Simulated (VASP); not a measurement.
# NiS: what each functional gives, and what it costs, part 3 of 3

Aim: the band gap of NiS at many levels of theory on one cell, with the cost of each. The start is a cell from a database of measured crystal structures.

VASP 6.6.1, plane waves and PAW; the level of theory is named at each step.

Still holding for the runs below: The magnetic order is the lowest of the few collinear ones that converged above; longer or canted patterns were not tried.

So far, least gap on mesh and path (eV): step 10 (bands, level r2SCAN) 0.570; step 11 (bands, level TB-mBJ) 1.58; step 13 (bands, level SCAN) 0.946.

The database entry behind the starting cell differs from later determinations by our own check (about 0.4 % short), so it need not match the best structure at ambient conditions.

## Step 15: Bands with HSE06 (continued)

Both spin channels agree. The electronic bands at the labelled points (eV, zero at the valence-band top; v1 is the highest filled band, c1 the lowest empty one):

```
          point     v4     v3     v2     v1    c1    c2    c3    c4
              Γ  -1.95  -1.01  -1.01  -0.29  3.10  3.10  5.03  5.95
0.40 of the way  -2.34  -2.25  -1.42  -0.32  2.68  3.14  6.33  7.57
              M  -3.33  -2.94  -1.81  -1.40  2.51  3.43  5.81  5.93
0.60 of the way  -3.42  -2.92  -2.12  -1.50  2.30  2.42  4.45  7.72
              K  -3.44  -3.18  -1.94  -1.94  2.18  2.18  3.89  9.47
0.60 of the way  -2.43  -2.33  -1.81  -0.15  2.59  2.98  7.49  7.59
              Γ  -1.95  -1.01  -1.01  -0.29  3.10  3.10  5.03  5.95
0.60 of the way  -2.51  -1.73  -0.28  -0.28  3.05  3.05  5.71  6.91
              A  -2.69  -2.47   0.00   0.00  3.02  3.02  6.54  6.73
0.60 of the way  -3.01  -1.95  -1.39  -0.88  2.29  2.43  5.82  5.90
              L  -2.84  -2.72  -1.44  -0.85  2.17  3.27  4.86  5.00
0.60 of the way  -2.94  -2.84  -1.75  -1.40  2.74  3.47  6.08  6.20
              H  -2.83  -2.83  -1.70  -1.70  3.29  3.29  6.91  6.91
0.40 of the way  -2.74  -2.50  -1.66  -1.21  2.40  2.56  6.92  7.07
              A  -2.69  -2.47   0.00   0.00  3.02  3.02  6.54  6.73
      jump to L  -2.84  -2.72  -1.44  -0.85  2.17  3.27  4.86  5.00
0.40 of the way  -2.93  -2.86  -1.59  -1.02  2.56  3.02  4.40  5.85
              M  -3.33  -2.94  -1.81  -1.40  2.51  3.43  5.81  5.93
      jump to K  -3.44  -3.18  -1.94  -1.94  2.18  2.18  3.89  9.47
0.60 of the way  -2.96  -2.96  -1.79  -1.79  2.79  2.79  5.55  7.94
              H  -2.83  -2.83  -1.70  -1.70  3.29  3.29  6.91  6.91
```

Of the projections kept (Ni, S), the largest for each band there; the rest of the weight can lie on other orbitals:

```
point       v4       v3       v2       v1       c1       c2       c3       c4
    Γ  Ni 0.75   S 0.87   S 0.87   S 0.94  Ni 0.70  Ni 0.70  Ni 0.60  Ni 0.52
    M  Ni 0.99  Ni 0.97  Ni 0.72  Ni 0.70  Ni 0.94  Ni 0.70  Ni 0.89  Ni 0.69
    K  Ni 0.78  Ni 0.99  Ni 0.71  Ni 0.71  Ni 0.92  Ni 0.92  Ni 1.00  Ni 0.53
    Γ  Ni 0.75   S 0.87   S 0.87   S 0.94  Ni 0.70  Ni 0.70  Ni 0.60  Ni 0.52
    A  Ni 0.67  Ni 0.71   S 0.70   S 0.70  Ni 0.72  Ni 0.72  Ni 0.63  Ni 0.64
    L  Ni 0.84  Ni 0.79   S 0.56   S 0.56  Ni 0.88  Ni 0.83  Ni 0.70  Ni 0.69
```

The gap is 2.06 eV, indirect, from A to a point between the labelled ones. LDA gave none; this run took 63 times the core time, on fewer points of the path.

## Step 16: Bands with HSEsol

This step: HSEsol, spin-polarised from an antiferromagnetic start; plane waves and PAW (Ni, S) (VASP 6.6.1).

HSEsol is the screened hybrid built on PBEsol.

INCAR

```
SYSTEM = NiS
PREC = Accurate
ENCUT = 400
EDIFF = 1E-06
NELM = 100
ISMEAR = 0
SIGMA = 0.02
LREAL = .FALSE.
ALGO = Normal
LHFCALC = .TRUE.
AEXX = 0.25
GGA = PS
HFSCREEN = 0.2
LASPH = .TRUE.
NBANDS = 24
ISPIN = 2
MAGMOM = 1.19 -1.19 0 0
LMAXMIX = 4
PRECFOCK = Fast
LORBIT = 11
LWAVE = .FALSE.
LCHARG = .FALSE.
KPAR = 8
```

POSCAR

```
NiS
1.0
    3.4250000000      0.0000000000      0.0000000000
   -1.7125000000      2.9661370080      0.0000000000
    0.0000000000      0.0000000000      5.3400000000
Ni S
2 2
Direct
    0.0000000000      0.0000000000      0.0000000000
    0.0000000000      0.0000000000      0.5000000000
    0.3333333333      0.6666666667      0.2500000000
    0.6666666667      0.3333333333      0.7500000000
```

KPOINTS

```
Automatic mesh
0
Gamma
5 5 3
0 0 0
```

KPOINTS_OPT

```
Line mode
6
Line-mode
Reciprocal
  0.00000000   0.00000000   0.00000000 GAMMA
  0.50000000   0.00000000   0.00000000 M

  0.50000000   0.00000000   0.00000000 M
  0.33333333   0.33333333   0.00000000 K

  0.33333333   0.33333333   0.00000000 K
  0.00000000   0.00000000   0.00000000 GAMMA

  0.00000000   0.00000000   0.00000000 GAMMA
  0.00000000   0.00000000   0.50000000 A

  0.00000000   0.00000000   0.50000000 A
  0.50000000   0.00000000   0.50000000 L

  0.50000000   0.00000000   0.50000000 L
  0.33333333   0.33333333   0.50000000 H

  0.33333333   0.33333333   0.50000000 H
  0.00000000   0.00000000   0.50000000 A

  0.50000000   0.00000000   0.50000000 L
  0.50000000   0.00000000   0.00000000 M

  0.33333333   0.33333333   0.00000000 K
  0.33333333   0.33333333   0.50000000 H
```

Potentials, in the order of the species: Ni and S (PBE family, release 64).

Launch:

```bash
$ mpirun -np 8 vasp_std
```

It took 24 min on 8 MPI ranks of Intel Xeon Platinum 8488C (Sapphire Rapids), shared host; peak memory 2.5 GiB; 3.3 h of CPU time.

Both spin channels agree. Electronic bands along the path, in eV, zero at the valence-band top; v1 is the highest filled band, c1 the lowest empty one:

```
          point     v4     v3     v2     v1    c1    c2    c3    c4
              Γ  -2.00  -1.05  -1.05  -0.32  2.99  2.99  4.92  5.82
0.40 of the way  -2.29  -2.28  -1.46  -0.34  2.52  3.01  6.24  7.48
              M  -3.26  -2.88  -1.88  -1.40  2.34  3.31  5.74  5.83
0.60 of the way  -3.38  -2.88  -2.12  -1.48  2.12  2.24  4.36  7.64
              K  -3.45  -3.12  -1.91  -1.91  2.00  2.00  3.81  9.41
0.60 of the way  -2.45  -2.31  -1.84  -0.16  2.44  2.82  7.40  7.52
              Γ  -2.00  -1.05  -1.05  -0.32  2.99  2.99  4.92  5.82
0.60 of the way  -2.56  -1.76  -0.29  -0.29  2.92  2.92  5.61  6.81
              A  -2.74  -2.45   0.00   0.00  2.87  2.87  6.44  6.63
0.60 of the way  -2.98  -1.95  -1.40  -0.87  2.12  2.26  5.73  5.81
              L  -2.82  -2.71  -1.44  -0.85  2.00  3.10  4.76  4.89
0.60 of the way  -2.92  -2.79  -1.78  -1.44  2.60  3.32  5.99  6.10
              H  -2.79  -2.79  -1.76  -1.76  3.15  3.15  6.82  6.82
0.40 of the way  -2.72  -2.50  -1.69  -1.23  2.25  2.39  6.84  6.98
              A  -2.74  -2.45   0.00   0.00  2.87  2.87  6.44  6.63
      jump to L  -2.82  -2.71  -1.44  -0.85  2.00  3.10  4.76  4.89
0.40 of the way  -2.90  -2.82  -1.62  -1.03  2.41  2.86  4.28  5.77
              M  -3.26  -2.88  -1.88  -1.40  2.34  3.31  5.74  5.83
      jump to K  -3.45  -3.12  -1.91  -1.91  2.00  2.00  3.81  9.41
0.60 of the way  -2.93  -2.93  -1.82  -1.82  2.63  2.63  5.47  7.85
              H  -2.79  -2.79  -1.76  -1.76  3.15  3.15  6.82  6.82
```

Of the projections kept (Ni, S), the largest for each band there; the rest of the weight can lie on other orbitals:

```
point       v4       v3       v2       v1       c1       c2       c3       c4
    Γ  Ni 0.78   S 0.87   S 0.87   S 0.93  Ni 0.69  Ni 0.69  Ni 0.60  Ni 0.51
    M  Ni 0.99  Ni 0.97  Ni 0.74  Ni 0.71  Ni 0.94  Ni 0.68  Ni 0.89  Ni 0.69
    K  Ni 0.79  Ni 0.99  Ni 0.72  Ni 0.72  Ni 0.92  Ni 0.92  Ni 1.00  Ni 0.53
    Γ  Ni 0.78   S 0.87   S 0.87   S 0.93  Ni 0.69  Ni 0.69  Ni 0.60  Ni 0.51
    A  Ni 0.70  Ni 0.73   S 0.69   S 0.69  Ni 0.71  Ni 0.71  Ni 0.63  Ni 0.64
    L  Ni 0.87  Ni 0.83   S 0.55   S 0.55  Ni 0.87  Ni 0.83  Ni 0.70  Ni 0.69
```

The gap is 1.88 eV, indirect, from A to a point between the labelled ones. LDA gave none; this run took 54 times the core time, on fewer points of the path.

## Step 17: The ladder as a table

This step: ladder of functionals on one cell; plane waves and PAW (VASP 6.6.1).

This step runs nothing: it gathers the runs above.

A gap of 0 means none; cost is the wall time of each run, as given at its step, times its ranks, without the set-up around it; direct gaps are within one spin. Results by level, by row:

```
 level  gap (eV)  least direct gap (eV)  pressure (GPa)  largest site moment (μB)  cost (core minutes)
   LDA         0                      -          -11.98                     0.001                  3.6
PBEsol         0                      -           -8.41                     0.062                  3.2
r2SCAN      0.57                  0.912             3.4                     1.104                  9.6
TB-mBJ     1.584                  1.923               -                     1.352                 6.13
  TPSS         0                      -            0.47                       0.8                 10.4
  SCAN     0.946                  1.336             4.9                     1.217                 9.87
 HSE06     2.059                  2.546               -                     1.348                  226
HSEsol     1.877                  2.364               -                     1.317                  196
```

## Step 18: Results

```yaml
gap_lda: none
gap_pbesol: none
gap_r2scan: 0.570 eV
gap_tb_mbj: 1.58 eV
gap_tpss: none
gap_scan: 0.946 eV
gap_hse06: 2.06 eV
gap_hsesol: 1.88 eV
```

**Reading.** For NiS the functional decides between no gap (LDA) and 2.06 eV (HSE06), while across these levels the cost spans a factor of 71. HSE06 gives 2.06 eV where PBEsol gives none, at about 71 times the core time, though on fewer points of the path. TB-mBJ lands -0.47 eV from HSE06 at 2.7 % of its cost. LDA, PBEsol and TPSS give no gap, while the others do. All levels use one geometry and one mesh, kept coarse to afford the hybrids, so no gap here is fully converged. Costs come from a shared host, and the hybrids use PRECFOCK = Fast. Only a few collinear orders were tried, on the cell as listed. These are single-particle gaps of a static lattice, without excitons or temperature.

[Lines on the potential files, build, host, timing and source positions are cut from VASP's logs without a mark.]

[Logs are printed without paths, hosts, clocks, repeated set-up lines and the standing remarks that a program may print on its own settings, such as how far it seeks lower states.]

[Hosts, paths, dates, database ids (printed as entryN), source tags and the programs' standing remarks are cut or masked in the printed files.]

[A measured line is paired with the nearest computed mode of its activity, which favours agreement.]

[In band tables of VASP the shares of atoms and orbitals are scaled to a sum of 1 inside the atoms' spheres.]
